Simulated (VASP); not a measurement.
# FeSi2 (Cmce) in VASP: single point with LDA

Aim: the single point of FeSi2 with LDA.

Everything below comes from runs of VASP 6.6.1. Logs are shortened: lines on timing, memory, paths and dates and some standing lists are left out, and cuts for length are marked.

### Step 1. The cell of the first run

It takes space group Cmce (No. 64, orthorhombic). The conventional cell has a = 9.725 Å, b = 7.651 Å, c = 7.688 Å, α = 90.00°, β = 90.00°, γ = 90.00°. Within 3.0 Å of Fe (site symmetry m) lie 8 Si at 2.29 to 2.39 Å and 2 Fe at 2.95 Å. Fe (site symmetry 2) has 8 Si at 2.29 to 2.34 Å and 2 Fe at 2.95 Å within 3.0 Å. Within 3.0 Å of Si (site symmetry 1) lie 4 Fe at 2.29 to 2.38 Å and 5 Si at 2.43 to 2.54 Å. Within 3.0 Å of Si (site symmetry 1) lie 4 Fe at 2.29 to 2.39 Å and 5 Si at 2.45 to 2.54 Å.

### Step 2. Single point, LDA

Input file INCAR:

```
PREC = Accurate
ENCUT = 520
EDIFF = 1E-7
ISMEAR = 0
SIGMA = 0.02
LREAL = Auto
LASPH = True
NELM = 60
ALGO = Normal
ISIF = 2
LWAVE = False
LCHARG = True
LELF = True
LVHAR = True
NBANDS = 82
```

Input file KPOINTS:

```
Automatic mesh
0
Gamma
  4 4 4
```

Input file POSCAR:

```
FeSi2
1.0
    4.8624512890     -3.8253095617      0.0000000000
    4.8624512890      3.8253095617      0.0000000000
    0.0000000000      0.0000000000      7.6875730562
Fe Si
8 16
Direct
    0.1927243311      0.8072756689      0.1880688753
    0.3072756689      0.6927243311      0.6880688753
    0.8072756689      0.1927243311      0.8119311247
    0.6927243311      0.3072756689      0.3119311247
    0.2164880671      0.2164880671      0.0000000000
    0.2835119329      0.2835119329      0.5000000000
    0.7835119329      0.7835119329      0.0000000000
    0.7164880671      0.7164880671      0.5000000000
    0.3292839772      0.4178357612      0.2270376673
    0.1707160228      0.0821642388      0.7270376673
    0.4178357612      0.3292839772      0.7729623327
    0.0821642388      0.1707160228      0.2729623327
    0.6707160228      0.5821642388      0.7729623327
    0.8292839772      0.9178357612      0.2729623327
    0.5821642388      0.6707160228      0.2270376673
    0.9178357612      0.8292839772      0.7270376673
    0.8548954862      0.4015157796      0.0493909758
    0.6451045138      0.0984842204      0.5493909758
    0.4015157796      0.8548954862      0.9506090242
    0.0984842204      0.6451045138      0.4506090242
    0.1451045138      0.5984842204      0.9506090242
    0.3548954862      0.9015157796      0.4506090242
    0.5984842204      0.1451045138      0.0493909758
    0.9015157796      0.3548954862      0.5493909758
```

Potentials or basis: VASP PAW LDA potentials, release 64 (Fe, Si).

Command:

```bash
cat potpaw_LDA.64/Fe/POTCAR potpaw_LDA.64/Si/POTCAR > POTCAR
mpirun -np 1 vasp_std > vasp.out
```

OUTCAR:

```text
PREC = Accurate
   ENCUT = 520
   EDIFF = 1E-7
   ISMEAR = 0
   LREAL = Auto
   LASPH = True
   NELM = 60
   ISIF = 2

 ion  position               nearest neighbor table
   1  0.193  0.807  0.188-  12 2.29  14 2.29  19 2.29  21 2.29   9 2.38  15 2.38  20 2.39  22 2.39
                             5 2.95   7 2.95
   2  0.307  0.693  0.688-  11 2.29  13 2.29  20 2.29  22 2.29  10 2.38  16 2.38  21 2.39  19 2.39
                             6 2.95   8 2.95
   3  0.807  0.193  0.812-  10 2.29  16 2.29  17 2.29  23 2.29  13 2.38  11 2.38  18 2.39  24 2.39
                             5 2.95   7 2.95
   4  0.693  0.307  0.312-   9 2.29  15 2.29  18 2.29  24 2.29  14 2.38  12 2.38  23 2.39  17 2.39
                             6 2.95   8 2.95
   5  0.216  0.216  0.000-  17 2.29  19 2.29  10 2.30  12 2.30  21 2.33  23 2.33  11 2.34   9 2.34
                             1 2.95   3 2.95
   6  0.284  0.284  0.500-  18 2.29  20 2.29   9 2.30  11 2.30  22 2.33  24 2.33  10 2.34  12 2.34
                             2 2.95   4 2.95
   7  0.784  0.784  0.000-  21 2.29  23 2.29  14 2.30  16 2.30  17 2.33  19 2.33  15 2.34  13 2.34
                             1 2.95   3 2.95
   8  0.716  0.716  0.500-  22 2.29  24 2.29  13 2.30  15 2.30  18 2.33  20 2.33  14 2.34  16 2.34
                             2 2.95   4 2.95
   9  0.329  0.418  0.227-   4 2.29   6 2.30   5 2.34   1 2.38  12 2.43  20 2.45  15 2.46  23 2.48
                            21 2.54
  10  0.171  0.082  0.727-   3 2.29   5 2.30   6 2.34   2 2.38  11 2.43  19 2.45  16 2.46  24 2.48
                            22 2.54
  11  0.418  0.329  0.773-   2 2.29   6 2.30   5 2.34   3 2.38  10 2.43  18 2.45  13 2.46  21 2.48
                            23 2.54
[... 9 lines left out ...]
                            20 2.54
  17  0.855  0.402  0.049-   5 2.29   3 2.29   7 2.33   4 2.39  12 2.45  15 2.48  23 2.49  21 2.51
                            13 2.54
  18  0.645  0.098  0.549-   6 2.29   4 2.29   8 2.33   3 2.39  11 2.45  16 2.48  24 2.49  22 2.51
                            14 2.54
  19  0.402  0.855  0.951-   5 2.29   1 2.29   7 2.33   2 2.39  10 2.45  13 2.48  21 2.49  23 2.51
                            15 2.54
  20  0.098  0.645  0.451-   6 2.29   2 2.29   8 2.33   1 2.39   9 2.45  14 2.48  22 2.49  24 2.51
                            16 2.54
  21  0.145  0.598  0.951-   7 2.29   1 2.29   5 2.33   2 2.39  16 2.45  11 2.48  19 2.49  17 2.51
                             9 2.54
  22  0.355  0.902  0.451-   8 2.29   2 2.29   6 2.33   1 2.39  15 2.45  12 2.48  20 2.49  18 2.51
                            10 2.54
  23  0.598  0.145  0.049-   7 2.29   3 2.29   5 2.33   4 2.39  14 2.45   9 2.48  17 2.49  19 2.51
                            11 2.54
  24  0.902  0.355  0.549-   8 2.29   4 2.29   6 2.33   3 2.39  13 2.45  10 2.48  18 2.49  20 2.51
                            12 2.54

  LATTYP: Found a base centered orthorhombic cell.
 ALAT       =     7.6506191234
 B/A-ratio  =     1.2711262214
 C/A-ratio  =     1.0048301885

  Lattice vectors:

 A1 = (  -4.8624512890,  -3.8253095617,   0.0000000000)
 A2 = (   4.8624512890,  -3.8253095617,   0.0000000000)
 A3 = (   0.0000000000,   0.0000000000,   7.6875730562)

Analysis of symmetry for initial positions (statically):
=====================================================================
 Subroutine PRICEL returns:
 Original cell was already a primitive cell.

 Routine SETGRP: Setting up the symmetry group for a
 base centered orthorhombic supercell.

 Subroutine GETGRP returns: Found  8 space group operations
 (whereof  4 operations were pure point group operations)
 out of a pool of  8 trial point group operations.

The static configuration has the point symmetry C_2h.
 The point group associated with its full space group is D_2h.

Analysis of symmetry for dynamics (positions and initial velocities):
=====================================================================
 Subroutine PRICEL returns:
 Original cell was already a primitive cell.

 Routine SETGRP: Setting up the symmetry group for a
 base centered orthorhombic supercell.

 Subroutine GETGRP returns: Found  8 space group operations
 (whereof  4 operations were pure point group operations)
 out of a pool of  8 trial point group operations.

The dynamic configuration has the point symmetry C_2h.
 The point group associated with its full space group is D_2h.

 Subroutine INISYM returns: Found  8 space group operations
 (whereof  4 operations are pure point group operations),
 and found     1 'primitive' translations

----------------------------------------------------------------------------------------

                                     Primitive cell

  volume of cell :     285.9836

  direct lattice vectors                    reciprocal lattice vectors
     4.862451289 -3.825309562  0.000000000     0.102828794 -0.130708376  0.000000000
     4.862451289  3.825309562  0.000000000     0.102828794  0.130708376  0.000000000
     0.000000000  0.000000000  7.687573056     0.000000000  0.000000000  0.130080065

  length of vectors
     6.186794467  6.186794467  7.687573056     0.166308269  0.166308269  0.130080065

  position of ions in fractional coordinates (direct lattice)
     0.192724331  0.807275669  0.188068875
     0.307275669  0.692724331  0.688068875
     0.807275669  0.192724331  0.811931125
     0.692724331  0.307275669  0.311931125
     0.216488067  0.216488067  0.000000000
     0.283511933  0.283511933  0.500000000
[... 16 lines left out ...]
     0.598484220  0.145104514  0.049390976
     0.901515780  0.354895486  0.549390976

  ion indices of the primitive-cell ions
   primitive index   ion index
                 1           1
                 2           2
                 3           3
                 4           4
                 5           5
                 6           6
[... 16 lines left out ...]
                23          23
                24          24

----------------------------------------------------------------------------------------

 KPOINTS: Automatic mesh

Automatic generation of k-mesh.
 Grid dimensions read from file:
 generate k-points for:    4    4    4

 Generating k-lattice:

  Cartesian coordinates                     Fractional coordinates (reciprocal lattice)
     0.025707198 -0.032677094  0.000000000     0.250000000  0.000000000  0.000000000
     0.025707198  0.032677094  0.000000000     0.000000000  0.250000000  0.000000000
     0.000000000  0.000000000  0.032520016     0.000000000  0.000000000  0.250000000

  Length of vectors
     0.041577067  0.041577067  0.032520016

  Shift w.r.t. Gamma in fractional coordinates (k-lattice)
     0.000000000  0.000000000  0.000000000

 Subroutine IBZKPT returns following result:
 ===========================================

 Found     21 irreducible k-points:

 Following reciprocal coordinates:
            Coordinates               Weight
  0.000000  0.000000  0.000000      1.000000
  0.250000  0.000000  0.000000      4.000000
  0.500000  0.000000  0.000000      2.000000
  0.250000  0.250000  0.000000      2.000000
  0.500000  0.250000  0.000000      4.000000
 -0.250000  0.250000  0.000000      2.000000
[... 13 lines left out ...]
 -0.250000  0.250000  0.500000      2.000000
  0.500000  0.500000  0.500000      1.000000
   k-points           NKPTS =     21   k-points in BZ     NKDIM =     21   number of bands    NBANDS=     82
   number of dos      NEDOS =    301   number of ions     NIONS =     24
   total plane-waves  NPLWV = 138240
   dimension x,y,z NGX =    48 NGY =   48 NGZ =   60
   dimension x,y,z NGXF=    96 NGYF=   96 NGZF=  120
   ions per type =               8  16
   NGX,Y,Z   is equivalent  to a cutoff of  12.90, 12.90, 12.98 a.u.
   NGXF,Y,Z  is equivalent  to a cutoff of  25.80, 25.80, 25.95 a.u.
 SYSTEM =  unknown system
   PREC   = accura    normal or accurate (medium, high low for compatibility)
   ISTART =      0    job   : 0-new  1-cont  2-samecut
   ICHARG =      2    charge: 1-file 2-atom 10-const
   ISPIN  =      1    spin polarized calculation?
   LNONCOLLINEAR =      F non collinear calculations
   LSORBIT =      F    spin-orbit coupling
   LASPH  =      T    aspherical Exc in radial PAW
   ENCUT  =  520.0 eV  38.22 Ry    6.18 a.u.  11.50 11.50 14.29*2*pi/ulx,y,z
   NELM   =     60;   NELMIN=  2; NELMDL= -5     # of ELM steps
   EDIFF  = 0.1E-06   stopping-criterion for ELM
   LREAL  =      T    real-space projection
   EDIFFG = 0.1E-05   stopping-criterion for IOM
   NSW    =      0    number of steps for IOM
   IBRION =     -1    ionic relax: 0-MD 1-quasi-New 2-CG
   NFREE  =      0    steps in history (QN), initial steepest desc. (CG)
   ISIF   =      2    stress and relaxation
   ISYM   =      2    0-nonsym 1-usesym 2-fastsym
   POTIM  = 0.5000    time-step for ionic-motion
   TEBEG  =    0.0;   TEEND  =   0.0 temperature during run
   PSTRESS=    0.0 pullay stress
   NELECT =     128.0000    total number of electrons
   NUPDOWN=      -1.0000    fix difference up-down
   EMIN   =  10.00;   EMAX   =-10.00  energy-range for DOS
   EFERMI =   0.00;   METHOD = LEGACY
   ISMEAR =     0;   SIGMA  =   0.02  broadening in eV -4-tet -1-fermi 0-gaus
   EFERMI_NEDOS =   21; number of points for ismear=-14 and -15
   IALGO  =     38    algorithm
   IMIX   =      4    mixing-type and parameters
     AMIX     =   0.40;   BMIX     =  1.00
     AMIX_MAG =   1.60;   BMIX_MAG =  1.00
  volume/ion in A,a.u.               =      11.92        80.41
  Fermi-wavevector in a.u.,A,eV,Ry     =   1.252269  2.366446 21.336368  1.568179
  Thomas-Fermi vector in A             =   2.386178
   LORBIT       =      0    0 simple, 1 ext, 2 COOP (PROOUT), +10 PAW based schemes
   GGA     = CA    functional components
   LHFCALC =     F    Hartree Fock is set to
   AEXX    =    0.0000 exact exchange contribution
   IVDW    =     0    specifies the selected vdW correction
   LEPSILON=     F    determine dielectric tensor
   LRPA    =     F    only Hartree local field effects (RPA)
 non-spin polarized calculation
 Gauss-broadening in eV      SIGMA  =   0.02
  energy-cutoff  :      520.00
  volume of cell :      285.98
 maximum number of plane-waves:      7726
 NGX is ok and might be reduce to    48
   NGX = 23   NGY = 23   NGZ = 29

 number of electron     127.9999984 magnetization

 Free energy of the ion-electron system (eV)
  ---------------------------------------------------
  ext. energy  EPLUGINS =         0.00000000
  ---------------------------------------------------
  free energy    TOTEN  =      -184.12253501 eV

  energy without entropy =     -184.12253501  energy(sigma->0) =     -184.12253501

 E-fermi :   9.8471     XC(G=0): -12.2741

 val. band max:        9.7172345992   @ k =   0.5000   0.5000   0.0000
 cond. band min:      10.3897672307   @ k =   0.0000   0.0000   0.2500
 fundamental gap:      0.6725326315
 Fermi energy:         9.8471060516

 k-point     1 :       0.0000    0.0000    0.0000
  band No.  band energies     occupation
      1      -4.0203      2.00000
      2      -1.8135      2.00000
      3      -1.7392      2.00000
      4      -0.5670      2.00000
      5      -0.4881      2.00000
      6      -0.3336      2.00000
[... 1648 lines left out ...]
     75      12.3082      0.00000
     76      12.3082      0.00000
 [bands above 76 left out]

------------------------ aborting loop because EDIFF is reached ----------------------------------------

  FORCE on cell =-STRESS in cart. coord.  units (eV):
  Direction    XX          YY          ZZ          XY          YZ          ZX
  --------------------------------------------------------------------------------------
  -------------------------------------------------------------------------------------
  Total        0.9300044      0.8235400      0.7669310      0.0000000      0.0000000      0.0000000
  in kB        5.2102011      4.6137514      4.2966085      0.0000000      0.0000000      0.0000000
  external PRESSURE =       4.7068536 kB  Pullay stress =       0.0000000 kB

 VOLUME and BASIS-vectors are now :
 -----------------------------------------------------------------------------
  energy-cutoff  :      520.00
  volume of cell :      285.98
      direct lattice vectors                 reciprocal lattice vectors
     4.862451289 -3.825309562  0.000000000     0.102828794 -0.130708376  0.000000000
     4.862451289  3.825309562  0.000000000     0.102828794  0.130708376  0.000000000
     0.000000000  0.000000000  7.687573056     0.000000000  0.000000000  0.130080065

 POSITION                                       TOTAL-FORCE (eV/Angst)
 -----------------------------------------------------------------------------------
      4.86245      2.35085      1.44579         0.000000     -0.008819      0.002786
      4.86245      1.47446      5.28958         0.000000      0.008819      0.002786
      4.86245     -2.35085      6.24178         0.000000      0.008819     -0.002786
      4.86245     -1.47446      2.39799         0.000000     -0.008819     -0.002786
      2.10533      0.00000      0.00000        -0.001657      0.000000     -0.000000
      2.75713      0.00000      3.84379         0.001657      0.000000     -0.000000
[... 16 lines left out ...]
      3.61566     -1.73432      0.37970         0.002018     -0.004722     -0.001822
      6.10924     -2.09099      4.22348        -0.002018      0.004722     -0.001822
 -----------------------------------------------------------------------------------
    total drift:                               -0.000000      0.000000      0.000000

  FREE ENERGIE OF THE ION-ELECTRON SYSTEM (eV)
  ---------------------------------------------------
  free  energy   TOTEN  =      -184.1225350126 eV

  energy  without entropy=     -184.1225350126  energy(sigma->0) =     -184.12253501
```

It took 14 min on 1 thread of AMD EPYC 9R45 (Zen 5), shared host; peak memory 0.45 GiB.

What came out:

```yaml
Free_energy: -184.1225 eV
Pressure: 0.5 GPa
Largest_force: 0.009 eV/Å
Band_gap_on_the_k_mesh: 0.67 eV (least direct gap 0.73 eV)
```

Forces on the atoms (eV/Å):
```
Fe   0.000 -0.009  0.003
Fe   0.000  0.009  0.003
Fe   0.000  0.009 -0.003
Fe   0.000 -0.009 -0.003
Fe  -0.002  0.000  0.000
Fe   0.002  0.000  0.000
Fe   0.002  0.000  0.000
Fe  -0.002  0.000  0.000
Si   0.004 -0.005  0.002
Si  -0.004  0.005  0.002
Si   0.004  0.005 -0.002
Si  -0.004 -0.005 -0.002
Si  -0.004  0.005 -0.002
Si   0.004 -0.005 -0.002
Si  -0.004 -0.005  0.002
Si   0.004  0.005  0.002
Si  -0.002 -0.005 -0.002
Si   0.002  0.005 -0.002
Si  -0.002  0.005  0.002
Si   0.002 -0.005  0.002
Si   0.002  0.005  0.002
Si  -0.002 -0.005  0.002
Si   0.002 -0.005 -0.002
Si  -0.002  0.005 -0.002
```

A k mesh can miss the band edges. Spin polarisation is off, so any magnetic state and its effect on volume and gap are missing.
